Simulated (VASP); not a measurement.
# Lattice vibrations of NbC (Niobocarbide), part 3 of 3

How does the lattice of NbC (Niobocarbide) vibrate? The start is a cell from a database of measured crystal structures.

VASP 6.6.1; LDA; plane waves and PAW (Nb_pv, C).

So far. Step 2 (Relax the host): The run ended after 3 ionic steps, 0.003 eV below its first step, once forces and stress met EDIFFG = -0.02. Step 3 (Tight relaxation): The run ended after 3 ionic steps, 0.000 eV below its first step, once forces and stress met EDIFFG = -0.002.

### Step 4. Force constants in the supercell (continued)

Parts of OUTCAR (step 4):

```text
  LATTYP: Found a face centered cubic cell.
 ALAT       =    13.3569035658

The static configuration has the point symmetry O_h .

 Found      8 irreducible k-points:

   k-points           NKPTS =      8   k-points in BZ     NKDIM =      8   number of bands    NBANDS=    243

   dimension x,y,z NGX =    70 NGY =   70 NGZ =   70
   dimension x,y,z NGXF=   140 NGYF=  140 NGZF=  140

   ENCUT  =  480.0 eV  35.28 Ry    5.94 a.u.  16.87 16.87 16.87*2*pi/ulx,y,z

   NELECT =     405.0000    total number of electrons

 E-fermi :   7.6292

 k-point     1 :       0.0000    0.0000    0.0000
  band No.  band energies     occupation
    ...
    194       6.1996      2.00000
    195       6.1996      2.00000
    196       7.5137      1.81908
    197       7.5138      1.81871
    198       7.5138      1.81870
    199       7.9116     -0.06266
    200       7.9116     -0.06264
    201       8.3296     -0.00001
    202       8.3296     -0.00001
    203       8.3330     -0.00001
    ...

 k-point     2 :       0.2500    0.0000    0.0000
  band No.  band energies     occupation
    ...
    199       7.3230      2.05253
    200       7.3244      2.05316
    201       7.6190      1.08651
    202       7.6198      1.07936
    203       7.6206      1.07237
    204       7.7915      0.01412
    205       7.7915      0.01411
    206       7.8772     -0.07085
    207       8.5382     -0.00000
    208       8.5400     -0.00000
    ...

  energy-cutoff  :      480.00
  volume of cell :      595.74
      direct lattice vectors                 reciprocal lattice vectors
     0.000000000  6.678451783  6.678451783    -0.074867651  0.074867651  0.074867651
     6.678451783  0.000000000  6.678451783     0.074867651 -0.074867651  0.074867651
     6.678451783  6.678451783  0.000000000     0.074867651  0.074867651 -0.074867651

 POSITION                                       TOTAL-FORCE (eV/Angst)
 -----------------------------------------------------------------------------------
      0.00000      0.00000      0.00000        -0.002112     -0.003592     -0.003592
      2.22615      2.22615      0.00000        -0.002871      0.000000     -0.000735
      4.45230      4.45230      0.00000        -0.001763     -0.003182      0.003182
      2.22615      0.00000      2.22615        -0.002871     -0.000735     -0.000000
      4.45230      2.22615      2.22615        -0.047490      0.000000     -0.000000
      6.67845      4.45230      2.22615        -0.006603      0.000135     -0.000000
      4.45230      0.00000      4.45230        -0.001763      0.003182     -0.003182
      6.67845      2.22615      4.45230        -0.006603      0.000000      0.000135
      8.90460      4.45230      4.45230         0.000872      0.000363      0.000363
      0.00000      2.22615      2.22615        -0.053141      0.000000     -0.000000
      2.22615      4.45230      2.22615        -0.002871      0.000735     -0.000000
      4.45230      6.67845      2.22615        -0.006384     -0.000487     -0.000000
      2.22615      2.22615      4.45230        -0.002871      0.000000      0.000735
      4.45230      4.45230      4.45230        -0.001763     -0.003182     -0.003182
      6.67845      6.67845      4.45230        -0.002112     -0.003592      0.003592
      4.45230      2.22615      6.67845        -0.006384      0.000000     -0.000487
      6.67845      4.45230      6.67845        -0.002112      0.003592     -0.003592
      8.90460      6.67845      6.67845         0.000872     -0.000363     -0.000363
      0.00000      4.45230      4.45230        -0.002112      0.003592      0.003592
      2.22615      6.67845      4.45230         0.000872     -0.000363      0.000363
      4.45230      8.90460      4.45230        -0.006384      0.000000      0.000487
      2.22615      4.45230      6.67845         0.000872      0.000363     -0.000363
      4.45230      6.67845      6.67845        -0.001763      0.003182      0.003182
      6.67845      8.90460      6.67845        -0.006603      0.000000     -0.000135
      4.45230      4.45230      8.90460        -0.006384      0.000487     -0.000000
      6.67845      6.67845      8.90460        -0.006603     -0.000135     -0.000000
      8.90460      8.90460      8.90460         0.004036      0.000000     -0.000000
      2.21115      2.22615      2.22615         0.218768      0.000000     -0.000000
      4.45230      4.45230      2.22615        -0.000556     -0.004199     -0.000000
      6.67845      6.67845      2.22615        -0.001120     -0.004753     -0.000000
      4.45230      2.22615      4.45230        -0.000556      0.000000     -0.004199
      6.67845      4.45230      4.45230         0.000833     -0.001116     -0.001116
      8.90460      6.67845      4.45230        -0.001268     -0.000131      0.000131
      6.67845      2.22615      6.67845        -0.001120      0.000000     -0.004753
      8.90460      4.45230      6.67845        -0.001268      0.000131     -0.000131
     11.13075      6.67845      6.67845         0.001405     -0.001649     -0.001649
      2.22615      4.45230      4.45230        -0.001268      0.000131      0.000131
      4.45230      6.67845      4.45230         0.001405     -0.001649      0.001649
[...]
-----------------------------------------------------------------------------------
[...]
2.226151  4.452301  2.226151     0.001643    0.001732    0.008836
      4.452301  6.678452  2.226151    -0.004678   -0.004589    0.002839
      2.226151  2.226151  4.452301     0.002056    0.007498    0.003069
      4.452301  4.452301  4.452301    -0.007192   -0.001750    0.000000
      6.678452  6.678452  4.452301    -0.003027    0.002415    0.004490
      4.452301  2.226151  6.678452    -0.006477    0.003714   -0.005464
      6.678452  4.452301  6.678452    -0.005239    0.004952    0.001953
      8.904602  6.678452  6.678452    -0.003571    0.006621    0.003946
      0.000000  4.452301  4.452301     0.004820    0.004735    0.005659
      2.226151  6.678452  4.452301    -0.004429   -0.004514    0.002590
      4.452301  8.904602  4.452301    -0.000264   -0.000348    0.007080
      2.226151  4.452301  6.678452    -0.004016    0.001253   -0.003176
      4.452301  6.678452  6.678452    -0.002778    0.002491    0.004241
      6.678452  8.904602  6.678452    -0.001110    0.004160    0.006234
      4.452301  4.452301  8.904602    -0.002063    0.007955   -0.001223
      6.678452  6.678452  8.904602    -0.003322    0.006697    0.003697
      8.904602  8.904602  8.904602    -0.009643    0.000376   -0.002299
      2.226151  2.226151  2.226151    -0.208108    0.008106   -0.049612
      4.452301  4.452301  2.226151    -0.044524    0.171691   -0.026402
      6.678452  6.678452  2.226151    -0.071690    0.144524    0.079797
      4.452301  2.226151  4.452301    -0.005689   -0.007519    0.152807
      6.678452  4.452301  4.452301     0.104015    0.102185    0.122136
      8.904602  6.678452  4.452301    -0.095582   -0.097411    0.055906
      6.678452  2.226151  6.678452    -0.023948    0.089773    0.134549
      8.904602  4.452301  6.678452    -0.086674    0.027047   -0.068552
     11.130753  6.678452  6.678452    -0.059960    0.053761    0.091528
      2.226151  4.452301  4.452301     0.051211   -0.064418   -0.122136
      4.452301  6.678452  4.452301     0.160915    0.045286   -0.152807
[...]
8.904602  8.904602 11.130753     0.044371    0.161830    0.066230
     11.130753 11.130753 11.130753    -0.155226   -0.037767   -0.000000

   2 f  =   19.233340 THz   120.846636 2PiTHz  641.555150 cm-1    79.542665 meV
             X         Y         Z           dx          dy          dz
      0.000000  0.000000  0.000000    -0.002927   -0.005510    0.003717
      2.226151  2.226151  0.000000     0.004538    0.001955   -0.006076
      4.452301  4.452301  0.000000     0.002264   -0.000320    0.001786
      2.226151  0.000000  2.226151    -0.004548   -0.006217    0.002096
      4.452301  2.226151  2.226151     0.006875    0.005206   -0.003740
      6.678452  4.452301  2.226151     0.000177   -0.001492   -0.000301
      4.452301  0.000000  4.452301    -0.002491   -0.002687    0.004153
      6.678452  2.226151  4.452301     0.004509    0.004313   -0.006106
      8.904602  4.452301  4.452301    -0.001724   -0.001920   -0.002202
      0.000000  2.226151  2.226151    -0.009460   -0.001305    0.007922
      2.226151  4.452301  2.226151     0.001963    0.010118    0.002087
      4.452301  6.678452  2.226151    -0.004735    0.003420    0.005526
      2.226151  2.226151  4.452301    -0.007123    0.001946    0.010259
      4.452301  4.452301  4.452301    -0.000124    0.008945   -0.000000
      6.678452  6.678452  4.452301    -0.006356    0.002713    0.003904
      4.452301  2.226151  6.678452    -0.009490    0.001053    0.007892
      6.678452  4.452301  6.678452    -0.002025    0.008518   -0.001901
      8.904602  6.678452  6.678452    -0.004299    0.006243    0.005961
      0.000000  4.452301  4.452301     0.001848   -0.007026    0.002202
      2.226151  6.678452  4.452301     0.008847   -0.000026   -0.008057
      4.452301  8.904602  4.452301     0.002615   -0.006259   -0.004153
      2.226151  4.452301  6.678452    -0.000239   -0.008198    0.000115
      4.452301  6.678452  6.678452     0.007226   -0.000733   -0.009678
      6.678452  8.904602  6.678452     0.004952   -0.003008   -0.001816
      4.452301  4.452301  8.904602    -0.002140   -0.008626   -0.001786
      6.678452  6.678452  8.904602     0.009283    0.002797   -0.007621
      8.904602  8.904602  8.904602     0.002585   -0.003901   -0.004183
      2.226151  2.226151  2.226151     0.055794   -0.084185   -0.090270
      4.452301  4.452301  2.226151    -0.046177   -0.186156   -0.038545
      6.678452  6.678452  2.226151     0.200352    0.060373   -0.164484
      4.452301  2.226151  4.452301     0.056435   -0.135073   -0.089628
      6.678452  4.452301  4.452301     0.039883   -0.151626    0.047515
      8.904602  6.678452  4.452301     0.190945   -0.000564   -0.173891
      6.678452  2.226151  6.678452     0.106866   -0.064914   -0.039197
      8.904602  4.452301  6.678452    -0.005154   -0.176934    0.002478
     11.130753  6.678452  6.678452     0.155957   -0.015823   -0.208879
      2.226151  4.452301  4.452301    -0.037208   -0.041430   -0.047515
      4.452301  6.678452  4.452301    -0.053760   -0.057983    0.089628
[...]
8.904602  8.904602 11.130753    -0.153737    0.041994    0.221406
     11.130753 11.130753 11.130753    -0.002675    0.193056    0.000000

   3 f  =   19.233340 THz   120.846636 2PiTHz  641.555150 cm-1    79.542665 meV
             X         Y         Z           dx          dy          dz
    [... 9114 further lines ...]
      6.678452  6.678452 11.130753     0.063418    0.014889   -0.000668
      8.904602  8.904602 11.130753     0.063418    0.014889   -0.000668
     11.130753 11.130753 11.130753     0.063418    0.014889   -0.000668

 ELASTIC MODULI CONTR FROM IONIC RELAXATION (kBar)
 Direction    XX          YY          ZZ          XY          YZ          ZX
 --------------------------------------------------------------------------------
 XX           0.0000      0.0000      0.0000      0.0000      0.0000      0.0000
 YY           0.0000      0.0000      0.0000      0.0000      0.0000      0.0000
 ZZ           0.0000      0.0000      0.0000      0.0000      0.0000      0.0000
 XY           0.0000      0.0000      0.0000      0.0000      0.0000      0.0000
 YZ           0.0000      0.0000      0.0000      0.0000      0.0000      0.0000
 ZX           0.0000      0.0000      0.0000      0.0000      0.0000      0.0000
 --------------------------------------------------------------------------------

[... 1 part as in an earlier step ...]

[... 7 further parts left out ...]
```

The last energy, forces, stress and levels in OUTCAR belong to the last displaced cell, not to the cell of POSCAR.

Numbers from this step:

```
electrons          : 405
lowest frequency   : 3.36e-6 cm⁻¹
highest frequency  : 678.4 cm⁻¹
dynamically stable : yes
zero point energy  : 70.03 meV/atom
heat capacity 300  : 18.55 J/K/mol of atoms
entropy 300        : 18.59 J/K/mol of atoms
```

No long-range dipole term. The phonon branches at the labelled points (cm⁻¹):

```csv
point,branch 1,branch 2,branch 3,branch 4,branch 5,branch 6
Γ,0,0,0,541,541,541
0.47 of the way,107,172,172,541,541,592
X,161,164,164,531,531,536
0.47 of the way,151,187,188,539,541,565
W,125,213,213,549,549,606
0.47 of the way,136,202,213,548,556,598
K,159,179,213,548,574,580
0.53 of the way,101,187,202,549,572,611
Γ,0,0,0,541,541,541
0.47 of the way,129,129,202,556,556,597
L,150,150,249,602,602,678
0.47 of the way,150,174,234,583,598,641
U,159,179,213,548,574,580
0.53 of the way,136,202,213,548,556,598
W,125,213,213,549,549,606
0.47 of the way,143,190,226,573,588,625
L,150,150,249,602,602,678
0.47 of the way,150,174,234,583,598,641
K,159,179,213,548,574,580
jump to U,159,179,213,548,574,580
0.47 of the way,166,170,182,540,546,547
X,161,164,164,531,531,536
```

The phonon branches as a text plot (rows in cm⁻¹):

```
    664 |                               ****          *****
    636 |                  **          *    *        *     *
    608 |    *       *** ******       *  *****  ***** *******
    579 |   * **    *   **   * *     * **   ****    ***   ****
    551 |****** * *********************       *******       ****
    523 |      *****                                            *
    495 |
    466 |
    438 |
    410 |
    382 |
    353 |
    325 |
    297 |
    269 |
    240 |                 ***          ******        *******
    212 |           ******   *        *      ********       ***
    184 |    ****  *    *******      *      *****    *     *****
    155 |   *   ****    **     *       **********    ************
    127 |  *   *    ****  **    *   ***          ****
     99 | *****             *****   *
     71 |                       *  *
     42 |*                       * *
     14 |                        **
         Γ       X    W  K        Γ      L     U  W     L   K|U X
```

The phonon density of states has structure finer than the step of the table below, so its rows give means over 20 cm⁻¹, whole bins alone (the curve runs from -51.7 to 744 cm⁻¹). Peaks (cm⁻¹: height): 135.3: 0.0247, 187.1: 0.0575, 549.1: 0.0543, 596.9: 0.0371.

Phonon density of states against frequency; means over each step:

```csv
frequency (cm⁻¹),phonon density of states (states/cm⁻¹/cell)
0,0
20,2.8e-5
40,1.6e-4
60,4.4e-4
80,0.00106
100,0.00707
120,0.0134
140,0.0230
160,0.0171
180,0.0367
200,0.0188
220,0.0198
240,0.0112
260,5.3e-5
280,0
300,0
320,0
340,0
360,0
380,0
400,0
420,0
440,0
460,0
480,0
500,0
520,9.9e-5
540,0.0249
560,0.0411
580,0.0307
600,0.0277
620,0.0139
640,0.00713
660,0.00294
680,4.4e-4
700,0
```

Heat capacity at constant volume against temperature:

temperature (K), heat capacity at constant volume (J/K/mol of atoms) and a bar:
```
        0        0.0 
       25        0.2 
       75        5.5 #######
      100        7.8 ##########
      150       11.4 ##############
      175       13.0 ################
      200       14.4 ##################
      250       16.8 #####################
      275       17.7 ######################
      300       18.5 #######################
      350       19.9 #########################
      375       20.4 #########################
      425       21.2 ##########################
      450       21.6 ###########################
      475       21.9 ###########################
      525       22.4 ############################
      550       22.6 ############################
      575       22.8 ############################
      625       23.1 #############################
      650       23.2 #############################
      700       23.4 #############################
      725       23.5 #############################
      750       23.6 #############################
      800       23.8 #############################
      825       23.8 ##############################
      850       23.9 ##############################
      900       24.0 ##############################
      925       24.1 ##############################
      975       24.1 ##############################
     1000       24.2 ##############################
```

Vibrational entropy against temperature:

```csv
temperature (K),vibrational entropy (J/K/mol of atoms)
0,0
25,0.0467
75,2.39
100,4.31
150,8.19
175,10.1
200,11.9
250,15.4
275,17.0
300,18.6
350,21.6
375,22.9
425,25.6
450,26.8
475,28.0
525,30.2
550,31.2
575,32.2
625,34.1
650,35.0
700,36.8
725,37.6
750,38.4
800,39.9
825,40.7
850,41.4
900,42.7
925,43.4
975,44.7
1000,45.3
```

### Step 5. Results

```json
{
 "highest frequency": "678 cm⁻¹",
 "lowest frequency": "3.4e-6 cm⁻¹",
 "zero point energy": "70.0 meV/atom",
 "heat capacity 300": "18.5 J/K/mol of atoms",
 "entropy 300": "18.6 J/K/mol of atoms"
}
```

**Reading.** The spectrum reaches 678 cm⁻¹, and its lowest point lies at 0 cm⁻¹. No mode is imaginary, so the structure is a local minimum as far as this supercell can tell. Frequencies between the wave vectors that fit the supercell are interpolated.

What the underlying runs cost (VASP, LDA, NbC), all on 4 MPI ranks of Intel Xeon Platinum 8488C (Sapphire Rapids), shared host:

| run | atoms | k-mesh | cutoff | wall time |
| --- | --- | --- | --- | --- |
| cell relaxation | 2 | 7×7×7 | 520 eV | 5.6 s |
| cell relaxation | 2 | 13×13×13 | 480 eV | 12 s |
| finite displacements | 54 | 4×4×4 | 480 eV | 1.7 h |

[Lines on the potential files, build, host, timing and source positions are cut from VASP's logs without a mark.]

[Logs are printed without paths, hosts, clocks, repeated set-up lines and the standing remarks that a program may print on its own settings, such as how far it seeks lower states.]

[Hosts, paths, dates, database ids (printed as entryN), source tags and the programs' standing remarks are cut or masked in the printed files.]

[Runs that stopped without an error message from VASP are left out.]
